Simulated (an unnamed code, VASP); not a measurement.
## TiS2 in two plane-wave programs

Wanted: the spread between two codes on one cell, functional and k mesh. Of the first pair: The structure shown is the start of the unnamed-code relaxation below; VASP solves that cell, so the two are compared at the walk's first step.

Calculated with the unnamed code; plane waves, with VASP 6.6.1 beside it; PBE with D3(BJ).

## 1. The structure

Symmetry: P-3m1, No. 164, trigonal system. The conventional cell has a = 3.394 Å, b = 3.394 Å, c = 5.632 Å, α = 90.00°, β = 90.00°, γ = 120.00°. Nearest to S lie 3 Ti at 2.43 Å. Ti has 6 S at 2.43 Å nearest. Farther neighbours and most contacts between anions are not listed.

## 2. The unnamed code: relaxation, PBE with D3(BJ)

The unnamed code runs on its PAW soft_1 files.

The two programs are compared at the cell with which this relaxation starts, whose forces are those of its first step.

File input.yaml:

```yaml
crystal:
  lattice:
    - [3.3938500045, 0.0, 0.0]
    - [-1.6969250022, 2.9391603205, 0.0]
    - [0.0, 0.0, 5.631929633]
  atoms:
    - { symbol: S, position: [0.3333333333, 0.6666666667, 0.2548830756] }
    - { symbol: S, position: [0.6666666667, 0.3333333333, 0.7451169244] }
    - { symbol: Ti, position: [0.0, 0.0, 0.0] }
kpoints:
  mp_grid: { grid: [15, 15, 8] }
hamiltonian:
  xc: pbe
  dispersion: d3bj
  pseudopotentials: { kind: paw, paw: { folder: soft_1 } }
scf:
  occupations: { method: methfessel_paxton, width: 0.2 }
output:
  forces: true
  stress: true
  eigenvalues: true
relax:
  adjacent_minimum: "off"
  f_tol: 0.001
  max_steps: 60
  cell: { stress_tol: 0.01, fix: [volume] }
```

On the command line:

```console
$ dft run input.yaml --threads 4 --pin off --max-ram 10240MiB --backend cpu --events-out ev --progress --plain --runs-dir out
```

Numbers of over 12 decimals in the logs are rounded to 6 here.

The log of the run:

```text
Engine: dft, x86_64-unknown-linux-gnu
Pseudopotentials: kind: paw
Pseudopotential: S, paw, valence charge 6, recommended cutoff 420 eV (normal), soft_1/S.paw
Pseudopotential: Ti, paw, valence charge 12, recommended cutoff 420 eV (normal), soft_1/Ti.paw
Functional definition: PBE
  parameter kappa = 0.804
  parameter beta = 0.066725
  exchange = pbe_x(kappa = kappa, mu = beta*pi^2/3)
  correlation = pbe_c(beta = beta)
Crystal: 3 atoms, lattice volume = 56.179 Å³
Basis set: ecut = 420 eV, 1099 PW (Γ), exchange–correlation on 48×48×80 points (8 copies of the dense FFT grid, shifted against one another)
Bands: 16, of which v1, the nominal top of the filled ones, is band 12 counted from 1 (11 counted from 0)
Symmetry: 12 space group operations
Space group: P-3m1 (ITA 164), of the structure as read, at distance tolerance 3.8e-5 Å
k-points: 192 of 1800
Non-local potential: S, projectors of the file, l = 0: 2, l = 1: 2, l = 2: 1
Non-local potential: Ti, projectors of the file, l = 0: 3, l = 1: 2, l = 2: 3, l = 3: 1
PAW form: soft (Blöchl's): semilocal exchange-correlation on the pseudo side does not see the compensation charge
PAW one-centre angular grid: S, 110 points (default); XC on 64 Gauss nodes
PAW one-centre angular grid: Ti, 590 points (default); XC on 64 Gauss nodes
Initial density: superposition of atomic densities (chi_scale 0.1, normalization cell, long waves kept (reshape's long-wave potential 0.06 eV rms))
Initial wavefunctions: pseudopotential atomic-orbital guess
Functional: x = pbe(κ = 0.804, μ = 0.219515), c = pbe(β = 0.066725)
SCF iter   1: F=—  HF=-4310.446749 eV  |F-HF|=—  |Δ(HF+E_count)|=         —  Δρ=8.71e-2  dr2=1.33e1  ethr=3.10e-3  ⟨swp⟩=5.4  Hψ=16505  notcnv=0
preconditioner: auto → Kerker (q_TF=auto, 2.368 Å⁻¹)  [metal: Δε(μ)=0.008 eV  Ē_g=6.410 eV  σ=0.200 eV  W_gap=0.03  n_scr=10 (ndim 8)  ℏωp=19.8 eV  f_vac=0.000  D(μ)=1.45/eV (n_scr^D=8)]
SCF iter   2: F=—  HF=-4309.429707 eV  |F-HF|=—  |Δ(HF+E_count)|=    1.02e0  S|Δr|=    0.00e0  Δρ=4.49e-2  dr2=4.36e0  ethr=3.10e-3  ⟨swp⟩=2.6  Hψ=5385  notcnv=0
SCF iter   3: F=—  HF=-4308.847587 eV  |F-HF|=—  |Δ(HF+E_count)|=   5.82e-1  S|Δr|=    0.00e0  Δρ=9.47e-3  dr2=1.70e-1  ethr=3.10e-3  ⟨swp⟩=2.9  Hψ=5294  notcnv=0
SCF iter   4: F=—  HF=-4308.826132 eV  |F-HF|=—  |Δ(HF+E_count)|=   2.15e-2  S|Δr|=    0.00e0  Δρ=3.71e-3  dr2=1.38e-2  ethr=7.10e-4  ⟨swp⟩=1.4  Hψ=4519  notcnv=0
SCF iter   5: F=—  HF=-4308.827897 eV  |F-HF|=—  |Δ(HF+E_count)|=   1.77e-3  S|Δr|=    0.00e0  Δρ=1.52e-3  dr2=1.94e-3  ethr=5.75e-5  ⟨swp⟩=2.0  Hψ=4270  notcnv=0
SCF iter   6: F=—  HF=-4308.828546 eV  |F-HF|=—  |Δ(HF+E_count)|=   6.49e-4  S|Δr|=    0.00e0  Δρ=4.72e-4  dr2=1.69e-4  ethr=8.08e-6  ⟨swp⟩=2.0  Hψ=4210  notcnv=0
SCF iter   7: F=—  HF=-4308.828593 eV  |F-HF|=—  |Δ(HF+E_count)|=   4.66e-5  S|Δr|=    0.00e0  Δρ=1.01e-4  dr2=8.62e-6  ethr=7.03e-7  ⟨swp⟩=2.3  Hψ=4765  notcnv=0
SCF iter   8: F=—  HF=-4308.828583 eV  |F-HF|=—  |Δ(HF+E_count)|=   9.71e-6  S|Δr|=    0.00e0  Δρ=2.23e-5  dr2=3.54e-7  ethr=3.59e-8  ⟨swp⟩=2.2  Hψ=4485  notcnv=0
SCF iter   9: F=-4308.828583 eV  HF=-4308.828583 eV  |F-HF|=3.68e-8  |Δ(HF+E_count)|=   3.97e-7  S|Δr|=    0.00e0  Δρ=8.94e-6  dr2=6.58e-8  ethr=4.17e-10  ⟨swp⟩=7.4  Hψ=15612  notcnv=0
SCF 1 converged in 9 iterations: F = -4308.828583 eV  dr2 = 6.58e-8
  greatest PAW one-centre occupation: 0.999 electrons in one spin orbital (limit 2), on the Ti atom at site 2 (counted from 0), in its partial waves of l = 0
relax step   1: F+E_penalty+E_count = -4308.82858335 eV  Δ(F+E_penalty+E_count) = +0.000e0 eV  max|allowed force component| = 2.157e-1 eV/Å  Δτ_max = 0.0000 Å  P = -2.610 GPa  Ω = 56.179 Å³  fix = [volume]  reactions: volume -2.610 GPa  (9 SCF iters, dr2 threshold 1.00e-7 eV, accepted)
[...]
relax step   2: F+E_penalty+E_count = -4308.83294347 eV  Δ(F+E_penalty+E_count) = -4.360e-3 eV  max|allowed force component| = 4.820e-2 eV/Å  Δτ_max = 0.0235 Å  P = -1.096 GPa  Ω = 56.179 Å³  energy of the carried Pulay correction = -1.764e-18 eV  fix = [volume]  reactions: volume -1.096 GPa  (5 SCF iters, dr2 threshold 3.00e-7 eV, accepted)
[...]
relax step   3: F+E_penalty+E_count = -4308.83319998 eV  Δ(F+E_penalty+E_count) = -2.565e-4 eV  max|allowed force component| = 1.135e-3 eV/Å  Δτ_max = 0.0024 Å  P = -1.251 GPa  Ω = 56.179 Å³  fix = [volume]  reactions: volume -1.251 GPa  (4 SCF iters, dr2 threshold 1.60e-7 eV, accepted)
[...]
relax step   4: F+E_penalty+E_count = -4308.83320009 eV  Δ(F+E_penalty+E_count) = -1.141e-7 eV  max|allowed force component| = 4.765e-6 eV/Å  Δτ_max = 0.0001 Å  P = -1.246 GPa  Ω = 56.179 Å³  energy of the carried Pulay correction = +3.529e-18 eV  fix = [volume]  reactions: volume -1.246 GPa  (5 SCF iters, dr2 threshold 8.06e-11 eV, accepted)
[...]
relax step   5: F+E_penalty+E_count = -4308.83319960 eV  Δ(F+E_penalty+E_count) = +4.892e-7 eV  max|allowed force component| = 2.574e-5 eV/Å  Δτ_max = 0.0000 Å  P = -1.245 GPa  Ω = 56.179 Å³  fix = [volume]  reactions: volume -1.245 GPa  stress off target by 3.01e-4 GPa on what of the cell is left free  SCF on the basis re-selected at this cell (its energy is not comparable with the rows above)  (6 SCF iters)
basis re-selected at this cell: Δ(F+E_penalty+E_count) = +4.892e-7 eV, ΔP = +0.001 GPa vs the last step (what re-selecting the basis moved, of the pressure what is left beyond the Pulay correction that the steps carried, after the strain that the cell walked since its last selection, with what the two solves' SCF thresholds leave and, on support functions, any second-order correction that the steps lacked; it is no m [...]
SCF converged after 6 iterations
Stability not checked: this state was not tested for a lower state beside it, because cold or Methfessel-Paxton smearing, or corrected tetrahedra, fill the levels in a way that the test cannot read (fill_not_monotonic; see scf.lower_state_search)
Free energy (F): -4308.833200 eV
Harris-Foulkes:  -4308.833200 eV  (|F-HF|=9.09e-13)
Internal energy: -4308.835461 eV  (E = F + TS)
E sigma→0 (E₀):  -4308.833765 eV
Entropy (-TS):   0.002262 eV (0.754 meV/atom)
Fermi energy:    8.061754 eV
--- Per-component energies (eV) ---
  E_band       = -208.722502
  E_kinetic    = 490.832688
  E_local      = -1622.472447  (includes V_loc(G=0)·N_el)
  E_nonlocal   = 128.046450
  E_hartree    = 648.652781
  E_xc         = -294.610312
  E_vxc        = -311.719723  (∫ρ·V_xc dr)
  E_paw        = -2257.832807  (= ΣΔE_a)
  E_vpaw       = -190.714939  (= ΣTr[D̂ρ^β])
  E_aug_tail   = -0.000074  (compensation charges beyond the density's cutoff)
  E_ewald      = -1400.273296
  E_disp       = -1.178444  (pairwise vdW)
  E_smearing   = 0.002262  (= −TS)
  E_closure    = 0.000000  (closes the sum)
  Σ components = -4308.833200   (vs F -4308.833200, Δ=0.00e0)
--- Forces (eV/Å), atoms counted from 1 ---
  atom   1  S      0.00000000    -0.00000000     0.00002574
  atom   2  S     -0.00000000     0.00000000    -0.00002574
  atom   3  Ti    -0.00000000     0.00000000     0.00000000
  max |Σ_I F_I| component: 1.39e-17 eV/Å
--- Stress (GPa, compression-positive) ---
       -1.245285      -0.000000      -0.000000
        0.000000      -1.245285      -0.000000
       -0.000000      -0.000000      -1.245737
  P = ⅓ Tr σ = -1.2454 GPa (-12.454 kbar)
--- Band table (eV; the first three rows and the last of 192) ---
  k-point 0: bands = [... 8 lower, 5.2949, 8.0402, 8.1935, 8.1935, 8.5828, 8.5828, 8.9596, 11.5754]
  k-point 1: bands = [... 8 lower, 5.3014, 7.6265, 8.1651, 8.1651, 8.5805, 8.5805, 9.1724, 11.6213]
  k-point 2: bands = [... 8 lower, 5.3174, 6.8420, 8.0988, 8.0988, 8.5742, 8.5742, 9.4235, 11.7322]
  k-point 191: bands = [... 8 lower, 4.1972, 4.9710, 5.8275, 5.8275, 9.3095, 9.5691, 9.5691, 11.7968]
--- Relaxed structure (4 steps of the walk, 4 accepted, 1 SCFs on fresh bases) ---
  F+E_penalty+E_count = -4308.83319960 eV   max|allowed force component| = 2.574e-5 eV/Å   (the final SCF, on the basis selected at the relaxed cell)
  cell:  # Å, volume = 56.1789 Å³
    - [3.381126, -2.87593165883133e-11, 7.090069159469929e-19]
    - [-1.690563, 2.928141, 0]
    - [1.1765626219985854e-18, 6.7928874651599535e-19, 5.674399]
  atoms:
    - { symbol: S, position: [0.333333, 0.666667, 0.251128] }
    - { symbol: S, position: [0.666667, 0.333333, 0.748872] }
    - { symbol: Ti, position: [0, 0, 0.0] }
```

It took 13 s on 4 threads of Intel Xeon at 2.70GHz, shared host; peak memory 0.52 GiB.

In the SCF lines HF is the Harris–Foulkes energy and dr2 the Hartree energy of the density residual, in eV; the loop may stop once dr2 is under the threshold and the program's other checks hold. Hψ counts applications of the Hamiltonian.

## 3. VASP: single point, PBE with D3(BJ), start cell, pair 1

The same cell, functional, mesh and smearing now go to VASP, with its own data sets.

Lines of VASP's logs that name or quote its potential files are left out.

File INCAR:

```
SYSTEM = TiS2
PREC = Accurate
ENCUT = 400
EDIFF = 1E-06
NELM = 120
ISMEAR = 1
SIGMA = 0.2
LREAL = .FALSE.
ALGO = Normal
GGA = PE
IVDW = 12
NBANDS = 18
LASPH = .TRUE.
LORBIT = 11
LWAVE = .FALSE.
LCHARG = .FALSE.
ISIF = 2
GGA_COMPAT = .FALSE.
KPAR = 2
```

File POSCAR:

```
TiS2
1.0
    3.3938500000      0.0000000000      0.0000000000
   -1.6969250000      2.9391600000      0.0000000000
    0.0000000000      0.0000000000      5.6319300000
S Ti
2 1
Direct
    0.3333333333      0.6666666667      0.2548831395
    0.6666666667      0.3333333333      0.7451168605
    0.0000000000      0.0000000000      0.0000000000
```

File KPOINTS:

```
Automatic mesh
0
Gamma
15 15 8
0 0 0
```

PAW data sets: S and Ti_sv (PBE family, release 64).

On the command line:

```console
$ mpirun -np 2 vasp_std
```

The log of the run:

```text
[banner, memory and clock lines left out]
running    2 mpi-ranks, on    1 nodes
 distrk:  each k-point on    1 cores,    2 groups
 distr:  one band on    1 cores,    1 groups

 POSCAR found type information on POSCAR S Ti
 POSCAR found :  2 types and       3 ions
 LDA part: xc-table for (Slater+PW92), standard interpolation
 POSCAR, INCAR and KPOINTS ok, starting setup
 FFT: planning ... GRIDC
 FFT: planning ... GRID_SOFT
 FFT: planning ... GRID
 WAVECAR not read
 entering main loop
       N       E                     dE             d eps       ncg     rms          rms(c)
DAV:   1     0.186538310397E+03    0.18654E+03   -0.10211E+04  6920   0.112E+03
DAV:   2    -0.589791048000E+01   -0.19244E+03   -0.18725E+03  7582   0.317E+02
DAV:   3    -0.230570348228E+02   -0.17159E+02   -0.16762E+02  9566   0.934E+01
DAV:   4    -0.236635561924E+02   -0.60652E+00   -0.60551E+00  9254   0.167E+01
DAV:   5    -0.236842359109E+02   -0.20680E-01   -0.20674E-01 10090   0.277E+00    0.145E+01
DAV:   6    -0.210687009433E+02    0.26155E+01   -0.31751E+01  8212   0.466E+01    0.111E+01
DAV:   7    -0.202126319138E+02    0.85607E+00   -0.17972E+01  8572   0.312E+01    0.607E+00
DAV:   8    -0.199653324841E+02    0.24730E+00   -0.31558E+00  7850   0.145E+01    0.275E+00
DAV:   9    -0.199083244869E+02    0.57008E-01   -0.38708E-01  8228   0.491E+00    0.719E-01
DAV:  10    -0.199077064833E+02    0.61800E-03   -0.25691E-02  7974   0.132E+00    0.407E-01
DAV:  11    -0.199099900549E+02   -0.22836E-02   -0.17474E-02  9596   0.967E-01    0.404E-01
DAV:  12    -0.199076912959E+02    0.22988E-02   -0.10670E-02  9202   0.739E-01    0.752E-02
DAV:  13    -0.199077655894E+02   -0.74294E-04   -0.28001E-04  7752   0.126E-01    0.685E-02
DAV:  14    -0.199077157144E+02    0.49875E-04   -0.20435E-04 10006   0.103E-01    0.115E-02
DAV:  15    -0.199077167222E+02   -0.10078E-05   -0.54481E-06  7642   0.192E-02    0.958E-03
DAV:  16    -0.199077161476E+02    0.57458E-06   -0.57535E-06  6546   0.160E-02
   1 F= -.21086792E+02 E0= -.21087560E+02  d E =0.230294E-02
```

Hardware: 2 MPI ranks of Intel Xeon Platinum 8488C (Sapphire Rapids), shared host.

From OUTCAR (step 3):

```text
ion  position               nearest neighbor table
   1  0.333  0.667  0.255-   3 2.43   3 2.43   3 2.43
   2  0.667  0.333  0.745-   3 2.43   3 2.43   3 2.43
   3  0.000  0.000  0.000-   1 2.43   2 2.43   2 2.43   1 2.43   2 2.43   1 2.43

  LATTYP: Found a hexagonal cell.
 ALAT       =     3.3938500000
 C/A-ratio  =     1.6594516552

 Subroutine GETGRP returns: Found 12 space group operations
 (whereof 12 operations were pure point group operations)

The static configuration has the point symmetry D_3d.

 Found    192 irreducible k-points:

   k-points           NKPTS =    192   k-points in BZ     NKDIM =    192   number of bands    NBANDS=     18

   dimension x,y,z NGX =    24 NGY =   24 NGZ =   40
   dimension x,y,z NGXF=    48 NGYF=   48 NGZF=   80

   ENCUT  =  400.0 eV  29.40 Ry    5.42 a.u.   5.53  5.53  9.18*2*pi/ulx,y,z

   NELECT =      24.0000    total number of electrons

 k-points in reciprocal lattice and weights: Automatic mesh
   0.00000000  0.00000000  0.00000000       0.001
   0.06666667  0.00000000  0.00000000       0.003
   0.13333333  0.00000000  0.00000000       0.003
   0.20000000  0.00000000  0.00000000       0.003
   0.26666667  0.00000000  0.00000000       0.003
   0.33333333  0.00000000  0.00000000       0.003
   0.40000000  0.00000000  0.00000000       0.003
   0.46666667  0.00000000  0.00000000       0.003
   0.06666667  0.06666667  0.00000000       0.003
[...]
0.33333333  0.26666667  0.50000000       0.007
   0.33333333  0.33333333  0.50000000       0.001

 average (electrostatic) potential at core
       1 -85.4965       2 -85.4965       3 -76.0687

 E-fermi :   5.6791

 k-point     1 :       0.0000    0.0000    0.0000
  band No.  band energies     occupation
    ...
      6      -6.3961      2.00000
      7       0.2304      2.00000
      8       2.9606      2.00000
      9       2.9606      2.00000
     10       5.7324      0.56629
     11       5.8023      0.14592
     12       5.8023      0.14592
     13       6.1978     -0.00151
     14       6.1978     -0.00151
     15       6.5516     -0.00000
    ...

 k-point     2 :       0.0667    0.0000    0.0000
  band No.  band energies     occupation
    ...
      8       2.8589      2.00000
      9       2.9791      2.00000
     10       5.2859      2.01782
     11       5.4937      2.03154
     12       5.7220      0.64566
     13       6.3286     -0.00004
     14       6.4826     -0.00000
     15       6.6692     -0.00000
     16       8.9767     -0.00000
     17       9.0658     -0.00000
    ...

 k-point     3 :       0.1333    0.0000    0.0000
  band No.  band energies     occupation
    ...
      8       2.6074      2.00000
      9       3.0281      2.00000
     10       4.4044      2.00000
     11       5.0710      2.00015
     12       5.5979      1.62835
     13       6.2940     -0.00012
     14       6.8246     -0.00000
     15       6.9087     -0.00000
     16       8.8656     -0.00000
     17       9.0426     -0.00000
    ...

 Edisp (eV)   -1.17908

  Total      -0.99161    -0.99161    -0.95709     0.00000     0.00000     0.00000
  in kB     -28.27983   -28.27982   -27.29559     0.00000     0.00000     0.00000
  external pressure =      -27.95 kB  Pullay stress =        0.00 kB

  energy-cutoff  :      400.00
  volume of cell :       56.18
      direct lattice vectors                 reciprocal lattice vectors
     3.393850000  0.000000000  0.000000000     0.294650618  0.170116632  0.000000000
    -1.696925000  2.939160000  0.000000000     0.000000000  0.340233264  0.000000000
     0.000000000  0.000000000  5.631930000     0.000000000  0.000000000  0.177559025

 POSITION                                       TOTAL-FORCE (eV/Angst)
 -----------------------------------------------------------------------------------
     -0.00000      1.95944      1.43548         0.000000     -0.000000     -0.202744
      1.69693      0.97972      4.19645         0.000000      0.000000      0.202744
      0.00000      0.00000      0.00000        -0.000000      0.000000      0.000000
 -----------------------------------------------------------------------------------
    total drift:                               -0.000000     -0.000000     -0.000000

  FREE ENERGIE OF THE ION-ELECTRON SYSTEM (eV)
  ---------------------------------------------------
  free  energy   TOTEN  =       -21.0867920496 eV

  energy  without entropy=      -21.0890949861  energy(sigma->0) =      -21.08755970

 total charge
# of ion       s       p       d       tot
------------------------------------------
    1        1.357   2.368   0.000   3.726
    2        1.357   2.368   0.000   3.726
    3        2.186   6.191   1.801  10.178
--------------------------------------------------
tot          4.900  10.927   1.801  17.629

[... 3 further parts left out ...]
```

The run ends at a pressure of -2.80 GPa, with forces up to 0.20 eV/Å.

## 4. Differences

Known differences besides the potentials themselves: the cutoff is 420 eV in the unnamed code and 400 eV in VASP. Total energies have different zeros and are not compared.

Forces (eV/Å; atoms numbered as in POSCAR):

```csv
atom,"unnamed code x, y, z","VASP x, y, z"
S1,"0.000, 0.000, -0.216","0.000, 0.000, -0.203"
S2,"0.000, 0.000, 0.216","0.000, 0.000, 0.203"
Ti3,"0.000, 0.000, 0.000","0.000, 0.000, 0.000"
```

The forces differ by 6.1 meV/Å r.m.s., which is 6.4 % of the r.m.s. force of 0.096 eV/Å (both taken over all components).

## 5. The unnamed code: relaxation, PBE with D3(BJ)

This run makes the geometry at which the two programs are then compared.

The structure compared here is the end of the unnamed-code relaxation.

This is the run of step 2 again, met here at its other cell.

## 6. VASP: single point, PBE with D3(BJ), cell relaxed in part, pair 2

The same cell, functional, mesh and smearing now go to VASP, with its own data sets.

INCAR: that of step 3 with these lines changed.

```diff
@@ -2,3 +2,3 @@
 PREC = Accurate
-ENCUT = 400
+ENCUT = 500
 EDIFF = 1E-06
```

File POSCAR:

```
TiS2
1.0
    3.3811256178      0.0000000000      0.0000000000
   -1.6905628089      2.9281406785      0.0000000000
    0.0000000000      0.0000000000      5.6743993338
S Ti
2 1
Direct
    0.3333333333      0.6666666667      0.2511275137
    0.6666666667      0.3333333333      0.7488724863
    0.0000000000      0.0000000000      0.0000000000
```

KPOINTS is that of step 3.

On the command line:

```console
$ mpirun -np 2 vasp_std
```

The log of the run:

```text
[... set-up lines as in an earlier step ...]
 entering main loop
       N       E                     dE             d eps       ncg     rms          rms(c)
DAV:   1     0.206769491079E+03    0.20677E+03   -0.11490E+04  6912   0.131E+03
DAV:   2    -0.218891609263E+01   -0.20896E+03   -0.20321E+03  7324   0.344E+02
DAV:   3    -0.228428148464E+02   -0.20654E+02   -0.20107E+02  9942   0.102E+02
DAV:   4    -0.236038808422E+02   -0.76107E+00   -0.76007E+00  9104   0.186E+01
[...]
DAV:  13    -0.199180047518E+02   -0.67919E-04   -0.24472E-04  7706   0.122E-01    0.713E-02
DAV:  14    -0.199179561194E+02    0.48632E-04   -0.19090E-04 10102   0.992E-02    0.122E-02
DAV:  15    -0.199179569780E+02   -0.85858E-06   -0.51256E-06  7626   0.181E-02
   1 F= -.21096127E+02 E0= -.21096887E+02  d E =0.227777E-02
```

Parts of OUTCAR (step 6):

```text
 Edisp (eV)   -1.17817

  Total      -0.45159    -0.45159    -0.40304     0.00000     0.00000     0.00000
  in kB     -12.87905   -12.87905   -11.49441     0.00000     0.00000     0.00000
  external pressure =      -12.42 kB  Pullay stress =        0.00 kB

 POSITION                                       TOTAL-FORCE (eV/Angst)
 -----------------------------------------------------------------------------------
     -0.00000      1.95209      1.42500        -0.000000      0.000000      0.004102
      1.69056      0.97605      4.24940         0.000000      0.000000     -0.004102
      0.00000      0.00000      0.00000        -0.000000      0.000000      0.000000
 -----------------------------------------------------------------------------------
    total drift:                                0.000000     -0.000000      0.000000

  FREE ENERGIE OF THE ION-ELECTRON SYSTEM (eV)
  ---------------------------------------------------
  free  energy   TOTEN  =       -21.0961274552 eV

  energy  without entropy=      -21.0984052260  energy(sigma->0) =      -21.09688671

[... 1 part as in an earlier step ...]

[... 2 further parts left out ...]
[key lines of the parts left out:]
E-fermi :   5.6590
```

The run ends at a pressure of -1.24 GPa, with forces up to 0.0041 eV/Å.

[end of part 1 of 2]

[Lines on the potential files, build, host, timing and source positions are cut from VASP's logs without a mark.]

[Logs are printed without paths, hosts, clocks, repeated set-up lines and the standing remarks that a program may print on its own settings, such as how far it seeks lower states.]

[Hosts, paths, dates, database ids (printed as entryN), source tags and the programs' standing remarks are cut or masked in the printed files.]

[VASP runs that did not converge can be left out without a line of their own.]
